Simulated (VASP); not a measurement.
# Si2Mo: phonons from a supercell, part 2 of 3

How does the lattice of Si2Mo vibrate? The start is a cell from a database of measured crystal structures.

VASP 6.6.1; LDA; plane waves and PAW (Mo_sv, Si).

So far. Step 2 (Relax the host): The run ended after 7 ionic steps, 0.029 eV below its first step, once forces and stress met EDIFFG = -0.02. Step 3 (Tight relaxation): The run ended after 4 ionic steps, 0.000 eV below its first step, once forces and stress met EDIFFG = -0.002.

The database entry behind the starting cell is an old determination (1927), so it need not match the best structure at ambient conditions.

## 4. Force constants in the supercell

System of this step: Si2Mo. The cell holds 48 atoms: 16 Mo and 32 Si. Cell: a = 8.981 Å, b = 8.981 Å, c = 17.963 Å, α = 138.6°, β = 138.6°, γ = 60.0°. It derives from Si2Mo.

Each independent atom is moved by 0.015 Å both ways; the forces give the force constants out to half the supercell.

Contents of INCAR:

```
SYSTEM = Si2Mo
PREC = Accurate
ENCUT = 350
EDIFF = 1E-07
NELM = 120
ISMEAR = 1
SIGMA = 0.2
LREAL = Auto
ALGO = Fast
GGA = CA
NBANDS = 212
LASPH = .TRUE.
LWAVE = .FALSE.
LCHARG = .FALSE.
KPAR = 4
IBRION = 6
NSW = 1
NFREE = 2
POTIM = 0.015
ISIF = 0
ADDGRID = .TRUE.
```

Contents of POSCAR:

```
Si2Mo
1.0
   -3.1744318688      3.1744318688      7.7789993298
    3.1744318688     -3.1744318688      7.7789993298
    6.3488637376      6.3488637376    -15.5579986596
Mo Si
16 32
Direct
    0.0000000000      0.0000000000      0.0000000000
    0.0000000000      0.0000000000      0.2500000000
    0.0000000000      0.0000000000      0.5000000000
    0.0000000000      0.0000000000      0.7500000000
    0.0000000000      0.5000000000      0.0000000000
    0.0000000000      0.5000000000      0.2500000000
    0.0000000000      0.5000000000      0.5000000000
    0.0000000000      0.5000000000      0.7500000000
    0.5000000000      0.0000000000      0.0000000000
    0.5000000000      0.0000000000      0.2500000000
    0.5000000000      0.0000000000      0.5000000000
    0.5000000000      0.0000000000      0.7500000000
    0.5000000000      0.5000000000      0.0000000000
    0.5000000000      0.5000000000      0.2500000000
    0.5000000000      0.5000000000      0.5000000000
    0.5000000000      0.5000000000      0.7500000000
    0.3324130260      0.3324130260      0.0000000000
    0.3324130260      0.3324130260      0.2500000000
    0.3324130260      0.3324130260      0.5000000000
    0.3324130260      0.3324130260      0.7500000000
    0.3324130260      0.8324130260      0.0000000000
    0.3324130260      0.8324130260      0.2500000000
    0.3324130260      0.8324130260      0.5000000000
    0.3324130260      0.8324130260      0.7500000000
    0.8324130260      0.3324130260      0.0000000000
    0.8324130260      0.3324130260      0.2500000000
    0.8324130260      0.3324130260      0.5000000000
    0.8324130260      0.3324130260      0.7500000000
    0.8324130260      0.8324130260      0.0000000000
    0.8324130260      0.8324130260      0.2500000000
    0.8324130260      0.8324130260      0.5000000000
    0.8324130260      0.8324130260      0.7500000000
    0.1675869740      0.1675869740      0.0000000000
    0.1675869740      0.1675869740      0.2500000000
    0.1675869740      0.1675869740      0.5000000000
    0.1675869740      0.1675869740      0.7500000000
    0.1675869740      0.6675869740      0.0000000000
    0.1675869740      0.6675869740      0.2500000000
    0.1675869740      0.6675869740      0.5000000000
    0.1675869740      0.6675869740      0.7500000000
    0.6675869740      0.1675869740      0.0000000000
    0.6675869740      0.1675869740      0.2500000000
    0.6675869740      0.1675869740      0.5000000000
    0.6675869740      0.1675869740      0.7500000000
    0.6675869740      0.6675869740      0.0000000000
    0.6675869740      0.6675869740      0.2500000000
    0.6675869740      0.6675869740      0.5000000000
    0.6675869740      0.6675869740      0.7500000000
```

Contents of KPOINTS:

```
Automatic mesh
0
Gamma
5 5 5
0 0 0
```

PAW data sets: Mo_sv and Si (LDA family, release 64).

Started as:

```sh
$ mpirun -np 4 vasp_std
```

What it wrote:

```text
[banner, memory and clock lines left out]
running    4 mpi-ranks, on    1 nodes
 distrk:  each k-point on    1 cores,    4 groups
 distr:  one band on    1 cores,    1 groups

 POSCAR found type information on POSCAR MoSi
 POSCAR found :  2 types and      48 ions
 LDA part: xc-table for (Slater(with rela. corr.)+CA(PZ))
 , standard interpolation
 POSCAR, INCAR and KPOINTS ok, starting setup
 FFT: planning ... GRIDC
 FFT: planning ... GRID_SOFT
 FFT: planning ... GRID
 WAVECAR not read
 entering main loop
       N       E                     dE             d eps       ncg     rms          rms(c)
DAV:   1     0.262606337521E+04    0.26261E+04   -0.15344E+05 12864   0.118E+03
DAV:   2    -0.260151520927E+03   -0.28862E+04   -0.27953E+04 13260   0.382E+02
DAV:   3    -0.423573248062E+03   -0.16342E+03   -0.15964E+03 14064   0.798E+01
DAV:   4    -0.427485060395E+03   -0.39118E+01   -0.38750E+01 13448   0.116E+01
DAV:   5    -0.427577912997E+03   -0.92853E-01   -0.92386E-01 13608   0.171E+00    0.939E+01
RMM:   6    -0.413633069901E+03    0.13945E+02   -0.81947E+01 11514   0.182E+01    0.210E+01
RMM:   7    -0.413415711161E+03    0.21736E+00   -0.11987E+01 12167   0.504E+00    0.131E+01
RMM:   8    -0.413120870434E+03    0.29484E+00   -0.25262E+00 11480   0.256E+00    0.231E+00
RMM:   9    -0.412999514925E+03    0.12136E+00   -0.83864E-01 11521   0.167E+00    0.105E+00
RMM:  10    -0.413020657224E+03   -0.21142E-01   -0.25220E-01 12225   0.632E-01    0.871E-01
RMM:  11    -0.413006414247E+03    0.14243E-01   -0.51408E-02 11484   0.410E-01    0.396E-01
RMM:  12    -0.413007100351E+03   -0.68610E-03   -0.88510E-03 12158   0.147E-01    0.105E-01
RMM:  13    -0.413007222236E+03   -0.12189E-03   -0.16921E-03 12422   0.622E-02    0.541E-02
RMM:  14    -0.413007190468E+03    0.31769E-04   -0.32073E-04 12069   0.271E-02    0.177E-02
RMM:  15    -0.413007194829E+03   -0.43611E-05   -0.11161E-04 12334   0.142E-02    0.161E-02
RMM:  16    -0.413007195671E+03   -0.84194E-06   -0.17506E-05 12111   0.705E-03    0.353E-03
RMM:  17    -0.413007196213E+03   -0.54280E-06   -0.63781E-06 12524   0.340E-03    0.503E-03
RMM:  18    -0.413007196202E+03    0.11263E-07   -0.89382E-07  9274   0.177E-03
   1 F= -.41300720E+03 E0= -.41300576E+03  d E =-.431848E-02
 Found     4 degrees of freedom:
 Finite differences POTIM= 0.01500 DOF=   4
 bond charge predicted
       N       E                     dE             d eps       ncg     rms          rms(c)
DAV:   1    -0.412996843066E+03    0.10353E-01   -0.17849E+00 17976   0.459E+00    0.232E-01
RMM:   2    -0.413004521575E+03   -0.76785E-02   -0.82029E-02 16543   0.656E-01    0.104E-01
RMM:   3    -0.413004764659E+03   -0.24308E-03   -0.61921E-03 17102   0.176E-01    0.498E-02
RMM:   4    -0.413004858688E+03   -0.94029E-04   -0.12647E-03 18972   0.682E-02    0.387E-02
RMM:   5    -0.413004867059E+03   -0.83710E-05   -0.20905E-04 18237   0.298E-02    0.176E-02
RMM:   6    -0.413004869542E+03   -0.24830E-05   -0.44876E-05 18827   0.135E-02    0.409E-03
RMM:   7    -0.413004870069E+03   -0.52717E-06   -0.77862E-06 18170   0.579E-03    0.216E-03
RMM:   8    -0.413004870170E+03   -0.10020E-06   -0.16844E-06 16949   0.266E-03    0.128E-03
RMM:   9    -0.413004870187E+03   -0.17542E-07   -0.30200E-07 10931   0.117E-03
   2 F= -.41300487E+03 E0= -.41300343E+03  d E =-.430892E-02
[...]
3 F= -.41300487E+03 E0= -.41300343E+03  d E =-.430892E-02
[...]
4 F= -.41300497E+03 E0= -.41300353E+03  d E =-.432458E-02
[...]
5 F= -.41300497E+03 E0= -.41300353E+03  d E =-.432457E-02
[...]
6 F= -.41300603E+03 E0= -.41300460E+03  d E =-.431878E-02
[...]
7 F= -.41300603E+03 E0= -.41300460E+03  d E =-.431880E-02
[...]
8 F= -.41300579E+03 E0= -.41300437E+03  d E =-.425386E-02
 Finite differences progress:
  Degree of freedom:   4/  4
  Displacement:        1/  2
  Total:               7/  8
 bond charge predicted
       N       E                     dE             d eps       ncg     rms          rms(c)
DAV:   1    -0.413005310189E+03    0.47754E-03   -0.25404E-01 11596   0.801E-01    0.299E-01
RMM:   2    -0.413005634775E+03   -0.32459E-03   -0.80699E-03 11448   0.177E-01    0.167E-01
RMM:   3    -0.413005628030E+03    0.67456E-05   -0.11414E-03 11715   0.682E-02    0.540E-02
RMM:   4    -0.413005612829E+03    0.15201E-04   -0.29510E-04 11898   0.343E-02    0.506E-02
RMM:   5    -0.413005611350E+03    0.14793E-05   -0.66952E-05 12249   0.152E-02    0.129E-02
RMM:   6    -0.413005612235E+03   -0.88521E-06   -0.17648E-05 13172   0.626E-03    0.755E-03
RMM:   7    -0.413005612276E+03   -0.41306E-07   -0.27838E-06 11299   0.300E-03    0.339E-03
RMM:   8    -0.413005612303E+03   -0.26856E-07   -0.63486E-07  9911   0.133E-03
   9 F= -.41300561E+03 E0= -.41300415E+03  d E =-.437934E-02
 Finite differences progress:
  Degree of freedom:   4/  4
  Displacement:        2/  2
  Total:               8/  8
```

The job ended after 2.5 h (4 MPI ranks of Intel Xeon 6975P-C (Granite Rapids), shared host; peak memory 19 GiB).

Parts of OUTCAR (step 4):

```text
  LATTYP: Found a base centered orthorhombic cell.
 ALAT       =     8.9786492034
 B/A-ratio  =     1.7327772037
 C/A-ratio  =     1.0000000000

 Subroutine GETGRP returns: Found  8 space group operations
 (whereof  8 operations were pure point group operations)

The static configuration has the point symmetry D_2h.

 Found     27 irreducible k-points:

   k-points           NKPTS =     27   k-points in BZ     NKDIM =     27   number of bands    NBANDS=    212

   dimension x,y,z NGX =    56 NGY =   56 NGZ =  112
   dimension x,y,z NGXF=   112 NGYF=  112 NGZF=  224

   ENCUT  =  350.0 eV  25.72 Ry    5.07 a.u.  13.70 13.70 27.40*2*pi/ulx,y,z

   NELECT =     352.0000    total number of electrons

 E-fermi :  12.5841

 k-point     1 :       0.0000    0.0000    0.0000
  band No.  band energies     occupation
    ...
    172      12.0588      2.00129
    173      12.0609      2.00136
    174      12.0609      2.00136
    175      12.1372      2.00698
    176      12.1379      2.00708
    177      12.8606     -0.06479
    178      12.8629     -0.06396
    179      12.9736     -0.01886
    180      13.1157     -0.00111
    181      14.1652     -0.00000
    ...

 k-point     2 :       0.2000   -0.0000    0.0000
  band No.  band energies     occupation
    ...
    173      11.8483      2.00000
    174      12.0331      2.00069
    175      12.1647      2.01155
    176      12.4451      1.91624
    177      12.4695      1.81523
    178      12.8844     -0.05516
    179      13.4207     -0.00000
    180      13.5434     -0.00000
    181      13.5936     -0.00000
    182      13.8298     -0.00000
    ...

  energy-cutoff  :      350.00
  volume of cell :      627.11
      direct lattice vectors                 reciprocal lattice vectors
    -3.174431869  3.174431869  7.778999330     0.000000000  0.157508499  0.064275619
     3.174431869 -3.174431869  7.778999330     0.157508499  0.000000000  0.064275619
     6.348863738  6.348863738-15.557998660     0.078754250  0.078754250  0.000000000

 POSITION                                       TOTAL-FORCE (eV/Angst)
 -----------------------------------------------------------------------------------
      0.00000      0.00000      0.00000         0.000000     -0.000000      0.002877
      1.58722      1.58722     -3.88950        -0.000961     -0.000961      0.001060
      3.17443      3.17443     -7.77900         0.000000     -0.000000     -0.000784
      4.76165      4.76165    -11.66850        -0.014983     -0.014983     -0.019639
      1.58722     -1.58722      3.88950         0.014283     -0.014283     -0.017493
      3.17443      0.00000      0.00000        -0.001393      0.002126     -0.000831
      4.76165      1.58722     -3.88950         0.001687     -0.001687     -0.001094
      6.34886      3.17443     -7.77900         0.001393     -0.002126     -0.000831
     -1.58722      1.58722      3.88950        -0.014283      0.014283     -0.017493
      0.00000      3.17443      0.00000         0.002126     -0.001393     -0.000831
      1.58722      4.76165     -3.88950        -0.001687      0.001687     -0.001094
      3.17443      6.34886     -7.77900        -0.002126      0.001393     -0.000831
      0.00000      0.00000      7.77900         0.000000      0.000000     -0.025698
      1.58722      1.58722      3.88950         0.014983      0.014983     -0.019639
      3.17443      3.17443      0.00000         0.000000     -0.000000      0.000684
      4.76165      4.76165     -3.88950         0.000961      0.000961      0.001060
      0.00000      0.00000      5.15668        -0.000000     -0.000000      0.205067
      1.58722      1.58722      1.28218         0.000825      0.000825      0.003998
      3.17443      3.17443     -2.60732         0.000000     -0.000000      0.007856
      4.76165      4.76165     -6.49682         0.003656      0.003656      0.003993
      1.58722     -1.58722      9.06118        -0.004913      0.004913      0.002100
      3.17443      0.00000      5.17168         0.000207     -0.000528      0.008666
      4.76165      1.58722      1.28218         0.000416     -0.000416      0.005928
      6.34886      3.17443     -2.60732        -0.000207      0.000528      0.008666
     -1.58722      1.58722      9.06118         0.004913     -0.004913      0.002100
      0.00000      3.17443      5.17168        -0.000528      0.000207      0.008666
      1.58722      4.76165      1.28218        -0.000416      0.000416      0.005928
      3.17443      6.34886     -2.60732         0.000528     -0.000207      0.008666
      0.00000      0.00000     12.95068         0.000000     -0.000000      0.008199
      1.58722      1.58722      9.06118        -0.003656     -0.003656      0.003993
      3.17443      3.17443      5.17168         0.000000      0.000000      0.009098
      4.76165      4.76165      1.28218        -0.000825     -0.000825      0.003998
      0.00000      0.00000      2.60732         0.000000      0.000000     -0.047499
      1.58722      1.58722     -1.28218         0.000213      0.000213     -0.006382
      3.17443      3.17443     -5.17168         0.000000     -0.000000     -0.007335
      4.76165      4.76165     -9.06118         0.014006      0.014006     -0.012623
      1.58722     -1.58722      6.49682        -0.014260      0.014260     -0.013016
[...]
3.174432  0.000000  5.171681    -0.109967   -0.109967    0.012039
      4.761648  1.587216  1.282182    -0.007327   -0.007327   -0.180697
      6.348864  3.174432 -2.607318     0.109967    0.109967   -0.012039
     -1.587216  1.587216  9.061181     0.007327    0.007327    0.180697
      0.000000  3.174432  5.171681    -0.109967   -0.109967    0.012039
      1.587216  4.761648  1.282182    -0.007327   -0.007327   -0.180697
      3.174432  6.348864 -2.607318     0.109967    0.109967   -0.012039
      0.000000  0.000000 12.950681     0.007327    0.007327    0.180697
      1.587216  1.587216  9.061181    -0.109967   -0.109967    0.012039
      3.174432  3.174432  5.171681    -0.007327   -0.007327   -0.180697
      4.761648  4.761648  1.282182     0.109967    0.109967   -0.012039
      0.000000  0.000000  2.607318     0.007327    0.007327   -0.180697
      1.587216  1.587216 -1.282182    -0.109967   -0.109967   -0.012039
      3.174432  3.174432 -5.171681    -0.007327   -0.007327    0.180697
      4.761648  4.761648 -9.061181     0.109967    0.109967    0.012039
      1.587216 -1.587216  6.496818     0.007327    0.007327   -0.180697
      3.174432  0.000000  2.607318    -0.109967   -0.109967   -0.012039
[...]
3.174432  3.174432  2.607318    -0.007327   -0.007327    0.180697
      4.761648  4.761648 -1.282182     0.109967    0.109967    0.012039

   2 f  =   13.174686 THz    82.778996 2PiTHz  439.460234 cm-1    54.486100 meV
             X         Y         Z           dx          dy          dz
      0.000000  0.000000  0.000000    -0.073397   -0.073397   -0.000000
      1.587216  1.587216 -3.889500    -0.004890   -0.004890    0.000000
      3.174432  3.174432 -7.778999     0.073397    0.073397   -0.000000
      4.761648  4.761648-11.668499     0.004890    0.004890   -0.000000
      1.587216 -1.587216  3.889500    -0.073397   -0.073397   -0.000000
      3.174432  0.000000  0.000000    -0.004890   -0.004890   -0.000000
      4.761648  1.587216 -3.889500     0.073397    0.073397   -0.000000
      6.348864  3.174432 -7.778999     0.004890    0.004890   -0.000000
     -1.587216  1.587216  3.889500    -0.073397   -0.073397   -0.000000
      0.000000  3.174432  0.000000    -0.004890   -0.004890   -0.000000
      1.587216  4.761648 -3.889500     0.073397    0.073397   -0.000000
      3.174432  6.348864 -7.778999     0.004890    0.004890   -0.000000
      0.000000  0.000000  7.778999    -0.073397   -0.073397   -0.000000
      1.587216  1.587216  3.889500    -0.004890   -0.004890    0.000000
      3.174432  3.174432  0.000000     0.073397    0.073397   -0.000000
      4.761648  4.761648 -3.889500     0.004890    0.004890    0.000000
      0.000000  0.000000  5.171681     0.109967    0.109967   -0.012039
      1.587216  1.587216  1.282182     0.007327    0.007327    0.180697
      3.174432  3.174432 -2.607318    -0.109967   -0.109967    0.012039
      4.761648  4.761648 -6.496818    -0.007327   -0.007327   -0.180697
      1.587216 -1.587216  9.061181     0.109967    0.109967   -0.012039
      3.174432  0.000000  5.171681     0.007327    0.007327    0.180697
      4.761648  1.587216  1.282182    -0.109967   -0.109967    0.012039
      6.348864  3.174432 -2.607318    -0.007327   -0.007327   -0.180697
     -1.587216  1.587216  9.061181     0.109967    0.109967   -0.012039
      0.000000  3.174432  5.171681     0.007327    0.007327    0.180697
      1.587216  4.761648  1.282182    -0.109967   -0.109967    0.012039
      3.174432  6.348864 -2.607318    -0.007327   -0.007327   -0.180697
      0.000000  0.000000 12.950681     0.109967    0.109967   -0.012039
      1.587216  1.587216  9.061181     0.007327    0.007327    0.180697
      3.174432  3.174432  5.171681    -0.109967   -0.109967    0.012039
      4.761648  4.761648  1.282182    -0.007327   -0.007327   -0.180697
      0.000000  0.000000  2.607318     0.109967    0.109967    0.012039
      1.587216  1.587216 -1.282182     0.007327    0.007327   -0.180697
      3.174432  3.174432 -5.171681    -0.109967   -0.109967   -0.012039
      4.761648  4.761648 -9.061181    -0.007327   -0.007327    0.180697
      1.587216 -1.587216  6.496818     0.109967    0.109967    0.012039
      3.174432  0.000000  2.607318     0.007327    0.007327   -0.180697
[...]
3.174432  3.174432  2.607318    -0.109967   -0.109967   -0.012039
      4.761648  4.761648 -1.282182    -0.007327   -0.007327    0.180697

   3 f  =   13.152370 THz    82.638781 2PiTHz  438.715855 cm-1    54.393809 meV
             X         Y         Z           dx          dy          dz
      0.000000  0.000000  0.000000     0.000000    0.000000   -0.000000
      1.587216  1.587216 -3.889500    -0.000000   -0.000000    0.000000
      3.174432  3.174432 -7.778999    -0.000000   -0.000000   -0.000000
      4.761648  4.761648-11.668499     0.000000    0.000000    0.000000
      1.587216 -1.587216  3.889500     0.000000    0.000000    0.000000
      3.174432  0.000000  0.000000    -0.000000   -0.000000   -0.000000
      4.761648  1.587216 -3.889500    -0.000000   -0.000000   -0.000000
      6.348864  3.174432 -7.778999     0.000000    0.000000    0.000000
     -1.587216  1.587216  3.889500     0.000000    0.000000    0.000000
      0.000000  3.174432  0.000000    -0.000000   -0.000000   -0.000000
      1.587216  4.761648 -3.889500    -0.000000   -0.000000   -0.000000
      3.174432  6.348864 -7.778999     0.000000    0.000000    0.000000
    [... 7224 further lines ...]
      1.587216  1.587216  6.496818    -0.000000    0.000000    0.107553
      3.174432  3.174432  2.607318    -0.000000    0.000000    0.107553
      4.761648  4.761648 -1.282182    -0.000000    0.000000    0.107553

 ELASTIC MODULI CONTR FROM IONIC RELAXATION (kBar)
 Direction    XX          YY          ZZ          XY          YZ          ZX
 --------------------------------------------------------------------------------
 XX           0.0000      0.0000      0.0000      0.0000      0.0000      0.0000
 YY           0.0000      0.0000      0.0000      0.0000      0.0000      0.0000
 ZZ           0.0000      0.0000      0.0000      0.0000      0.0000      0.0000
 XY           0.0000      0.0000      0.0000      0.0000      0.0000      0.0000
 YZ           0.0000      0.0000      0.0000      0.0000      0.0000      0.0000
 ZX           0.0000      0.0000      0.0000      0.0000      0.0000      0.0000
 --------------------------------------------------------------------------------

[... 7 further parts left out ...]
```

The last energy, forces, stress and levels in OUTCAR belong to the last displaced cell, not to the cell of POSCAR.

This step gave:

```yaml
electrons: 352
lowest_frequency: -1.38e-6 cm⁻¹
highest_frequency: 448.4 cm⁻¹
dynamically_stable: yes
zero_point_energy: 54.63 meV/atom
heat_capacity_300: 21.05 J/K/mol of atoms
entropy_300: 19.49 J/K/mol of atoms
```

(Part 2 of 3 ends here.)

[Lines on the potential files, build, host, timing and source positions are cut from VASP's logs without a mark.]

[Logs are printed without paths, hosts, clocks, repeated set-up lines and the standing remarks that a program may print on its own settings, such as how far it seeks lower states.]

[Hosts, paths, dates, database ids (printed as entryN), source tags and the programs' standing remarks are cut or masked in the printed files.]

[Runs that stopped without an error message from VASP are left out.]
